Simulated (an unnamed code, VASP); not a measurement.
## Cross-check of Al22Si17O67 (amorphous 61SiO2-39Al2O3 (mol %)) between VASP and the unnamed code

Aim: how closely do two programs agree when they are given the same cell, functional and k mesh? Of the first pair: The structure shown is the start of the unnamed-code relaxation below; VASP solves that cell, so the two are compared at the walk's first step.

Method: plane waves, with VASP 6.6.1 beside it; PBE, in the unnamed code.

### Step 1. Starting point

The cell holds 106 atoms: 17 Si, 22 Al and 67 O. Its edges and angles: a = 11.138 Å, b = 11.138 Å, c = 11.138 Å, α = 90.0°, β = 90.0°, γ = 90.0°. As first built, before any earlier steps moved the atoms or strained the cell (in the runner's words): 106 atoms (17 Si, 22 Al, 67 O) placed at random at 2.58 g/cm^3, melted at 5000 K for 10 ps at fixed volume with the Morse and Coulomb pair potential with partial charges (Pedone, Malavasi, Menziani, Cormack and Segre, J. Phys. Chem. B 110, 11780 (2006)). Quenched from 5000 K to 300 K at 50 K/ps and fixed volume, held 5 ps, then minimised at fixed cell.

### Step 2. The unnamed code: relaxation, PBE

The unnamed code runs on its default PAW (the set named soft_2) files.

The two programs are compared at the cell with which this relaxation starts, whose forces are those of its first step.

File input.yaml:

```yaml
crystal:
  lattice:
    - [11.1376, 0.0, 0.0]
    - [0.0, 11.1376, 0.0]
    - [0.0, 0.0, 11.1376]
  atoms:
    - { symbol: Si, position: [0.27435, 0.44779, 0.5089] }
    - { symbol: Si, position: [0.93781, 0.67596, 0.20239] }
    - { symbol: Si, position: [0.41121, 0.73855, 0.38598] }
    - { symbol: Si, position: [0.57388, 0.18825, 0.58054] }
    - { symbol: Si, position: [0.57746, 0.58142, 0.98452] }
    - { symbol: Si, position: [0.29261, 0.58481, 0.04434] }
    - { symbol: Si, position: [0.97207, 0.02002, 0.27892] }
    - { symbol: Si, position: [0.72933, 0.31814, 0.23052] }
    - { symbol: Si, position: [0.8929, 0.46763, 0.77521] }
    - { symbol: Si, position: [0.50627, 0.70424, 0.65927] }
    - { symbol: Si, position: [0.25858, 0.70582, 0.81096] }
    - { symbol: Si, position: [0.29977, 0.17467, 0.46949] }
    - { symbol: Si, position: [0.12691, 0.6698, 0.4227] }
    - { symbol: Si, position: [0.52979, 0.93373, 0.22429] }
    - { symbol: Si, position: [0.66541, 0.46833, 0.60533] }
    - { symbol: Si, position: [0.28616, 0.19185, 0.92926] }
    - { symbol: Si, position: [0.72749, 0.01415, 0.41802] }
    - { symbol: Al, position: [0.21611, 0.00902, 0.70478] }
    - { symbol: Al, position: [0.65041, 0.69356, 0.22] }
    - { symbol: Al, position: [0.9966, 0.28995, 0.3523] }
    - { symbol: Al, position: [0.16537, 0.33558, 0.11817] }
    - { symbol: Al, position: [0.02242, 0.78968, 0.66417] }
    - { symbol: Al, position: [0.06783, 0.20398, 0.62] }
    - { symbol: Al, position: [0.96283, 0.25505, 0.8984] }
    - { symbol: Al, position: [0.54162, 0.48984, 0.36565] }
    - { symbol: Al, position: [0.71406, 0.34583, 0.94764] }
    - { symbol: Al, position: [0.75107, 0.88624, 0.66697] }
    - { symbol: Al, position: [0.55554, 0.09185, 0.96532] }
    - { symbol: Al, position: [0.18405, 0.93834, 0.95719] }
    - { symbol: Al, position: [0.93968, 0.40543, 0.13782] }
[... 70 atom lines left out ...]
    - { symbol: O, position: [0.51856, 0.64848, 0.31572] }
    - { symbol: O, position: [0.86453, 0.58051, 0.85599] }
    - { symbol: O, position: [0.02835, 0.9382, 0.9292] }
    - { symbol: O, position: [0.53495, 0.94371, 0.89195] }
    - { symbol: O, position: [0.26693, 0.45052, 0.65506] }
    - { symbol: O, position: [0.65649, 0.50213, 0.46808] }
kpoints:
  mp_grid: { grid: [1, 1, 1] }
hamiltonian:
  xc: pbe
scf:
  occupations: { method: fermi_dirac, width: 0.025 }
output:
  forces: true
relax:
  f_tol: 0.04
  max_steps: 250
  cell: {}
```

On the command line:

```console
> dft run input.yaml --threads 4 --pin off --max-ram 8192MiB --backend cpu --events-out ev --progress --plain --runs-dir out
```

Numbers of over 12 decimals in the logs are rounded to 6 here.

What it wrote:

```text
Engine: dft, aarch64-unknown-linux-gnu
Pseudopotentials: kind: paw
Pseudopotential: Si, paw, valence charge 4, recommended cutoff 420 eV (normal), Si.paw
Pseudopotential: Al, paw, valence charge 3, recommended cutoff 420 eV (normal), Al.paw
Pseudopotential: O, paw, valence charge 6, recommended cutoff 420 eV (normal), O.paw
Functional definition: PBE
  parameter kappa = 0.804
  parameter beta = 0.066725
  exchange = pbe_x(kappa = kappa, mu = beta*pi^2/3)
  correlation = pbe_c(beta = beta)
Crystal: 106 atoms, lattice volume = 1381.576 Å³
Basis set: ecut = 420 eV, 27081 PW (Γ), exchange–correlation on 150×150×150 points (8 copies of the dense FFT grid, shifted against one another)
Bands: 374, of which v1, the nominal top of the filled ones, is band 268 counted from 1 (267 counted from 0)
Symmetry: 1 space group operations
Space group: P1 (ITA 1), of the structure as read, at distance tolerance 1.1e-4 Å
k-points: 1
Non-local potential: Si, projectors of the file, l = 0: 2, l = 1: 2, l = 2: 2
Non-local potential: Al, projectors of the file, l = 0: 2, l = 1: 2, l = 2: 1
Non-local potential: O, projectors of the file, l = 0: 2, l = 1: 2, l = 2: 1
PAW form: soft (Blöchl's): semilocal exchange-correlation on the pseudo side does not see the compensation charge
PAW one-centre angular grid: Si, 110 points (default); XC on 64 Gauss nodes
PAW one-centre angular grid: Al, 110 points (default); XC on 64 Gauss nodes
PAW one-centre angular grid: O, 110 points (default); XC on 64 Gauss nodes
Initial density: superposition of atomic densities (neutral atoms: chi_scale 0, normalization atom), corrected by the library's trained network
Initial wavefunctions: pseudopotential atomic-orbital guess
Functional: x = pbe(κ = 0.804, μ = 0.219515), c = pbe(β = 0.066725)
SCF iter   1: F=—  HF=-60773.018352 eV  |F-HF|=—  |Δ(HF+E_count)|=         —  Δρ=2.34e-3  dr2=1.29e-1  ethr=1.77e-3  ⟨swp⟩=6.0  Hψ=1527  notcnv=0  defer=99
preconditioner: auto → Resta (q_TF=auto, 2.330 Å⁻¹)  ε∞=3.2  [insulator: Δε(μ)=3.499 eV  Ē_g=15.723 eV  σ=0.025 eV  W_gap=1.00  n_scr=304 (ndim 8)  ℏωp=23.1 eV  f_vac=0.137  D(μ)=0.00/eV (n_scr^D=0)  ε∞_Penn≈3.2]
SCF iter   2: F=—  HF=-60773.006341 eV  |F-HF|=—  |Δ(HF+E_count)|=   1.20e-2  Δρ=1.33e-3  dr2=3.29e-2  ethr=2.41e-5  ⟨swp⟩=2.0  Hψ=619  notcnv=0  defer=99
SCF iter   3: F=—  HF=-60773.005918 eV  |F-HF|=—  |Δ(HF+E_count)|=   4.23e-4  Δρ=6.46e-4  dr2=8.41e-3  ethr=6.13e-6  ⟨swp⟩=2.0  Hψ=492  notcnv=0  defer=99
SCF iter   4: F=—  HF=-60773.004910 eV  |F-HF|=—  |Δ(HF+E_count)|=   1.01e-3  Δρ=1.90e-4  dr2=6.65e-4  ethr=1.57e-6  ⟨swp⟩=2.0  Hψ=489  notcnv=0  defer=99
SCF iter   5: F=—  HF=-60773.004945 eV  |F-HF|=—  |Δ(HF+E_count)|=   3.50e-5  Δρ=9.34e-5  dr2=1.13e-4  ethr=1.24e-7  ⟨swp⟩=2.0  Hψ=484  notcnv=0  defer=99
SCF iter   6: F=—  HF=-60773.004950 eV  |F-HF|=—  |Δ(HF+E_count)|=   5.16e-6  Δρ=5.39e-5  dr2=3.40e-5  ethr=2.10e-8  ⟨swp⟩=2.0  Hψ=538  notcnv=0  defer=99
SCF iter   7: F=—  HF=-60773.002737 eV  |F-HF|=—  |Δ(HF+E_count)|=   2.21e-3  Δρ=1.44e-5  dr2=2.68e-6  ethr=6.34e-9  ⟨swp⟩=3.0  Hψ=640  notcnv=0  defer=99
SCF iter   8: F=—  HF=-60773.002739 eV  |F-HF|=—  |Δ(HF+E_count)|=   1.79e-6  Δρ=8.20e-6  dr2=7.23e-7  ethr=5.00e-10  ⟨swp⟩=2.0  Hψ=540  notcnv=0  defer=99
SCF iter   9: F=-60773.002739 eV  HF=-60773.002739 eV  |F-HF|=8.93e-9  |Δ(HF+E_count)|=   6.41e-8  Δρ=2.54e-6  dr2=7.07e-8  ethr=1.87e-11  ⟨swp⟩=3.0  Hψ=1197  notcnv=0
SCF 1 converged in 9 iterations: F = -60773.002739 eV  dr2 = 7.07e-8
  greatest PAW one-centre occupation: 0.867 electrons in one spin orbital (limit 2), on the O atom at site 63 (counted from 0), in its partial waves of l = 0
relax step   1: F+E_penalty+E_count = -60773.00273856 eV  Δ(F+E_penalty+E_count) = +0.000e0 eV  max|allowed force component| = 1.946e0 eV/Å  Δτ_max = 0.0000 Å  P = +2.091 GPa  Ω = 1381.576 Å³  (9 SCF iters, dr2 threshold 1.00e-7 eV, accepted)
Crystal: 106 atoms, lattice volume = 1382.471 Å³
Basis set: ecut = 420 eV, 27031 PW (Γ), exchange–correlation on 150×150×150 points (8 copies of the dense FFT grid, shifted against one another)
Initial density: handed on by an earlier stage of this run
Initial wavefunctions: those handed on with the density
iter 1 solved again at ethr=7.57e-5 eV; its pass at ethr=3.10e-3 eV (dr2=4.06e-1 eV) is discarded
SCF iter   1: F=—  HF=-60775.117024 eV  |F-HF|=—  |Δ(HF+E_count)|=         —  Δρ=6.00e-3  dr2=3.99e-1  ethr=7.57e-5  ⟨swp⟩=8.0  Hψ=1919  notcnv=0
preconditioner: auto → Resta (q_TF=auto, 2.330 Å⁻¹)  ε∞=3.2  [insulator: Δε(μ)=3.671 eV  Ē_g=15.705 eV  σ=0.025 eV  W_gap=1.00  n_scr=288 (ndim 8)  ℏωp=23.1 eV  f_vac=0.135  D(μ)=0.00/eV (n_scr^D=0)  ε∞_Penn≈3.2]
SCF iter   2: F=—  HF=-60775.034074 eV  |F-HF|=—  |Δ(HF+E_count)|=   8.30e-2  Δρ=3.06e-3  dr2=1.00e-1  ethr=7.45e-5  ⟨swp⟩=5.0  Hψ=700  notcnv=0
[...]
- [0.143599, -0.194912, 11.130170]
  atoms:
    - { symbol: Si, position: [0.273412, 0.451074, 0.509469] }
    - { symbol: Si, position: [0.939168, 0.674942, 0.207529] }
    - { symbol: Si, position: [0.421404, 0.743699, 0.381350] }
    - { symbol: Si, position: [0.568704, 0.191685, 0.587937] }
    - { symbol: Si, position: [0.584285, 0.580236, 0.972152] }
    - { symbol: Si, position: [0.294350, 0.583173, 0.037597] }
    - { symbol: Si, position: [0.975919, 0.020726, 0.281060] }
    - { symbol: Si, position: [0.724813, 0.319726, 0.227095] }
    - { symbol: Si, position: [0.891073, 0.451048, 0.769534] }
    - { symbol: Si, position: [0.509682, 0.705195, 0.652158] }
    - { symbol: Si, position: [0.253540, 0.700781, 0.807764] }
    - { symbol: Si, position: [0.293819, 0.187697, 0.472511] }
    - { symbol: Si, position: [0.135270, 0.675694, 0.425350] }
    - { symbol: Si, position: [0.535353, 0.935333, 0.223627] }
    - { symbol: Si, position: [0.663293, 0.459822, 0.601402] }
    - { symbol: Si, position: [0.286139, 0.189349, 0.933923] }
    - { symbol: Si, position: [0.726254, 0.016680, 0.425510] }
    - { symbol: Al, position: [0.206201, 0.026928, 0.699747] }
    - { symbol: Al, position: [0.652954, 0.689255, 0.208168] }
    - { symbol: Al, position: [0.994996, 0.286024, 0.352164] }
    - { symbol: Al, position: [0.169887, 0.343040, 0.116534] }
    - { symbol: Al, position: [0.026183, 0.795175, 0.664963] }
    - { symbol: Al, position: [0.055350, 0.248977, 0.633755] }
    - { symbol: Al, position: [0.967530, 0.250803, 0.906471] }
    - { symbol: Al, position: [0.542383, 0.489564, 0.367797] }
    - { symbol: Al, position: [0.701567, 0.339389, 0.953758] }
    - { symbol: Al, position: [0.749222, 0.883460, 0.663017] }
    - { symbol: Al, position: [0.546959, 0.082829, 0.992474] }
    - { symbol: Al, position: [0.187490, 0.935435, 0.955742] }
    - { symbol: Al, position: [0.935147, 0.408783, 0.151849] }
    - { symbol: Al, position: [0.200134, 0.436293, 0.792397] }
    - { symbol: Al, position: [0.639313, 0.853586, 0.980464] }
    - { symbol: Al, position: [0.153185, 0.811462, 0.193594] }
    - { symbol: Al, position: [0.805587, 0.702200, 0.844567] }
    - { symbol: Al, position: [0.946829, 0.026446, 0.814572] }
    - { symbol: Al, position: [0.924256, 0.884306, 0.040980] }
    - { symbol: Al, position: [0.780588, 0.108650, 0.077878] }
    - { symbol: Al, position: [0.493193, 0.967772, 0.743375] }
    - { symbol: Al, position: [0.285326, 0.072577, 0.193383] }
    - { symbol: O, position: [-0.017195, 0.280004, 0.506193] }
    - { symbol: O, position: [0.734181, 0.178610, 0.216484] }
    - { symbol: O, position: [0.594484, 0.583480, 0.663011] }
    - { symbol: O, position: [0.642773, 0.978761, 0.309636] }
    - { symbol: O, position: [0.587591, 0.826416, 0.696006] }
    - { symbol: O, position: [0.246103, 0.196151, 0.085571] }
    - { symbol: O, position: [0.672230, 0.143857, 0.485131] }
    - { symbol: O, position: [0.031615, 0.335417, 0.025061] }
    - { symbol: O, position: [0.805969, 0.457513, 0.653344] }
    - { symbol: O, position: [0.402067, 0.487698, 0.446690] }
    - { symbol: O, position: [0.270845, 0.724811, 0.371179] }
    - { symbol: O, position: [0.723205, 0.908588, 0.515474] }
    - { symbol: O, position: [0.802059, 0.718303, 0.259337] }
    - { symbol: O, position: [0.806837, 0.813608, 0.962591] }
    - { symbol: O, position: [0.036570, 0.150016, 0.273500] }
    - { symbol: O, position: [0.216652, 0.070267, 0.874005] }
    - { symbol: O, position: [0.235355, 0.570815, 0.888727] }
    - { symbol: O, position: [0.217676, 0.947625, 0.112484] }
    - { symbol: O, position: [0.197456, 0.150304, 0.593821] }
    - { symbol: O, position: [0.781790, 0.365461, 0.092053] }
    - { symbol: O, position: [0.871838, 0.030246, 0.389089] }
    - { symbol: O, position: [0.465311, 0.739123, 0.518276] }
    - { symbol: O, position: [0.581406, 0.815433, 0.135268] }
    - { symbol: O, position: [0.430881, 0.168024, 0.925330] }
[...]
- { symbol: O, position: [0.039723, 0.399518, 0.738307] }
    - { symbol: O, position: [0.160377, 0.544568, 0.476303] }
    - { symbol: O, position: [0.525320, 0.645561, 0.309903] }
    - { symbol: O, position: [0.890786, 0.570769, 0.850007] }
    - { symbol: O, position: [0.026314, 0.928245, 0.927308] }
    - { symbol: O, position: [0.529263, 0.945604, 0.898354] }
    - { symbol: O, position: [0.276532, 0.440208, 0.654835] }
    - { symbol: O, position: [0.668652, 0.484940, 0.461177] }
```

Elapsed: 2.5 min, on 4 threads of Arm Neoverse V2, shared host; peak memory 1.7 GiB.

### Step 3. VASP: single point, PBE, start cell, pair 1

The same cell, functional, mesh and smearing now go to VASP, with its own data sets.

Lines of VASP's logs that name or quote its potential files are left out.

File INCAR:

```
SYSTEM = Al22Si17O67
PREC = Accurate
ENCUT = 520
EDIFF = 1E-06
NELM = 120
ISMEAR = -1
SIGMA = 0.025
LREAL = Auto
ALGO = Normal
GGA = PE
NBANDS = 344
LORBIT = 11
LWAVE = .FALSE.
LCHARG = .FALSE.
ISIF = 2
LASPH = .TRUE.
GGA_COMPAT = .FALSE.
EFERMI = MIDGAP
NCORE = 2
```

File POSCAR:

```
Al22Si17O67
1.0
   11.1376000000      0.0000000000      0.0000000000
    0.0000000000     11.1376000000      0.0000000000
    0.0000000000      0.0000000000     11.1376000000
Si Al O
17 22 67
Direct
    0.2743499497      0.4477894699      0.5088977877
    0.9378142508      0.6759625054      0.2023865106
    0.4112106738      0.7385522913      0.3859808217
    0.5738758799      0.1882542020      0.5805379974
    0.5774583393      0.5814178997      0.9845209022
    0.2926124120      0.5848118086      0.0443363023
    0.9720675909      0.0200222669      0.2789200546
    0.7293312742      0.3181385577      0.2305164488
    0.8929033185      0.4676321649      0.7752118948
    0.5062670593      0.7042361011      0.6592712972
    0.2585835368      0.7058163339      0.8109556817
    0.2997683522      0.1746695877      0.4694907341
    0.1269124407      0.6698031892      0.4227032754
    0.5297909783      0.9337289901      0.2242942824
    0.6654126562      0.4683324953      0.6053278983
    0.2861568022      0.1918456400      0.9292576498
    0.7274906623      0.0141502658      0.4180164488
    0.2161058038      0.0090234880      0.7047837954
    0.6504094239      0.6935605516      0.2200025140
    0.9965971125      0.2899457693      0.3523021118
    0.1653677633      0.3355839678      0.1181672892
    0.0224195518      0.7896764114      0.6641736101
    0.0678332854      0.2039757219      0.6199989226
    0.9628286166      0.2550459704      0.8983982186
    0.5416157880      0.4898362304      0.3656532826
    0.7140586841      0.3458285447      0.9476368338
    0.7510684528      0.8862412010      0.6669659532
    0.5555415889      0.0918510272      0.9653156874
    0.1840522195      0.9383439879      0.9571900589
    0.9396817986      0.4054284586      0.1378214337
[... 70 atom lines left out ...]
    0.5185587559      0.6484790260      0.3157233156
    0.8645309582      0.5805110616      0.8559923143
    0.0283544031      0.9382003304      0.9292037782
    0.5349536704      0.9437131878      0.8919515874
    0.2669336302      0.4505189628      0.6550603362
    0.6564879328      0.5021279270      0.4680810947
```

File KPOINTS:

```
Automatic mesh
0
Gamma
1 1 1
0 0 0
```

The projector-augmented-wave data sets are Si, Al and O (PBE family, release 64).

On the command line:

```console
> mpirun -np 8 vasp_gam
```

What it wrote:

```text
[banner, memory and clock lines left out]
running    8 mpi-ranks, on    1 nodes
[...]
LDA part: xc-table for (Slater+PW92), standard interpolation
 POSCAR, INCAR and KPOINTS ok, starting setup
[...]
entering main loop
       N       E                     dE             d eps       ncg     rms          rms(c)
DAV:   1     0.481519933012E+04    0.48152E+04   -0.31294E+05   688   0.152E+03
DAV:   2    -0.466044023947E+03   -0.52812E+04   -0.50973E+04   848   0.368E+02
DAV:   3    -0.907734705920E+03   -0.44169E+03   -0.43865E+03   808   0.113E+02
DAV:   4    -0.916705462817E+03   -0.89708E+01   -0.89321E+01   824   0.175E+01
[...]
DAV:  19    -0.795426093893E+03    0.18462E-06   -0.14323E-05   808   0.861E-03    0.803E-03
DAV:  20    -0.795426093926E+03   -0.32065E-07   -0.10310E-05   776   0.774E-03    0.462E-03
DAV:  21    -0.795426093896E+03    0.29038E-07   -0.11043E-06   536   0.363E-03
   1 F= -.79542609E+03 E0= -.79542609E+03  d E =0.000000E+00
```

Parts of OUTCAR (step 3):

```text
  Total      -12.7171338     43.1534689     24.8355448     10.2934793    -10.5350178     15.5844716
  in kB      -14.7477231     50.0439343     28.8011231     11.9370752    -12.2171810     18.0728987
  external PRESSURE =      21.3657781 kB  Pullay stress =       0.0000000 kB

 POSITION                                       TOTAL-FORCE (eV/Angst)
 -----------------------------------------------------------------------------------
      3.05560      4.98730      5.66790         1.375998      0.209673      0.512264
     10.44500      7.52860      2.25410        -0.689113      0.639168      0.299198
      4.57990      8.22570      4.29890         0.813872     -0.736999      0.300462
      6.39160      2.09670      6.46580        -0.539797     -0.579459     -0.567414
      6.43150      6.47560     10.96520        -0.153512      0.161486      0.951273
      3.25900      6.51340      0.49380         0.011570      0.542317     -0.322672
     10.82650      0.22300      3.10650        -0.057085     -0.412270     -0.661340
      8.12300      3.54330      2.56740         1.054683      0.134872     -1.120555
      9.94480      5.20830      8.63400        -0.344807      0.111966      0.117705
      5.63860      7.84350      7.34270        -0.209233     -0.342412     -0.819121
[...]
8.15820     10.19200      5.81400        -0.144238     -0.577526     -1.001088
      8.96750      8.00050      2.68690        -0.477386      0.410669      0.757005
      8.98460      9.19900     10.70360        -1.071002     -0.049128      0.024165
[...]
-----------------------------------------------------------------------------------
    total drift:                               -0.009116     -0.039228      0.008610

  FREE ENERGIE OF THE ION-ELECTRON SYSTEM (eV)
  ---------------------------------------------------
  free  energy   TOTEN  =      -795.4260938965 eV

  energy  without entropy=     -795.4260938965  energy(sigma->0) =     -795.42609390

[... 3 further parts left out ...]
[key lines of the parts left out:]
E-fermi :   3.8494
```

The run ends at a pressure of 2.14 GPa, with forces up to 2.1 eV/Å.

### Step 4. Comparison

Known differences besides the potentials themselves: the cutoff is 420 eV in the unnamed code and 520 eV in VASP (PREC = Accurate, projectors in real space). Total energies have different zeros and are not compared.

Forces on 9 of the 106 atoms, those with the largest forces and the largest differences (eV/Å; atoms numbered as in POSCAR):

```tsv
atom	unnamed code x, y, z	VASP x, y, z
Si8	1.084, 0.094, -1.125	1.055, 0.135, -1.121
Si12	0.992, 0.561, 1.065	0.972, 0.535, 1.081
Al30	-0.490, -1.239, 0.838	-0.487, -1.237, 0.823
O41	-0.551, -1.946, 0.294	-0.538, -2.016, 0.272
O54	0.797, 1.089, 0.035	0.820, 1.161, 0.040
O63	1.548, 0.038, 0.018	1.614, 0.007, 0.028
O95	-1.444, 0.746, 0.277	-1.491, 0.786, 0.306
O97	1.252, 0.969, 0.698	1.305, 0.970, 0.718
O106	0.925, 0.344, -0.641	0.914, 0.362, -0.714
```

The forces differ by 23 meV/Å r.m.s., which is 3.9 % of the r.m.s. force of 0.576 eV/Å (both taken over all components).

### Step 5. The unnamed code: relaxation, PBE

This run makes the geometry at which the two programs are then compared. The cell compared in this pair holds 1347.47 Å³, against 1381.58 Å³ for the pair before.

The structure compared here is the end of the unnamed-code relaxation.

This is the run of step 2 again, met here at its other cell.

(Part 1 of 2 ends here.)

[Lines on the potential files, build, host, timing and source positions are cut from VASP's logs without a mark.]

[Logs are printed without paths, hosts, clocks, repeated set-up lines and the standing remarks that a program may print on its own settings, such as how far it seeks lower states.]

[Hosts, paths, dates, database ids (printed as entryN), source tags and the programs' standing remarks are cut or masked in the printed files.]

[VASP runs that did not converge can be left out without a line of their own.]
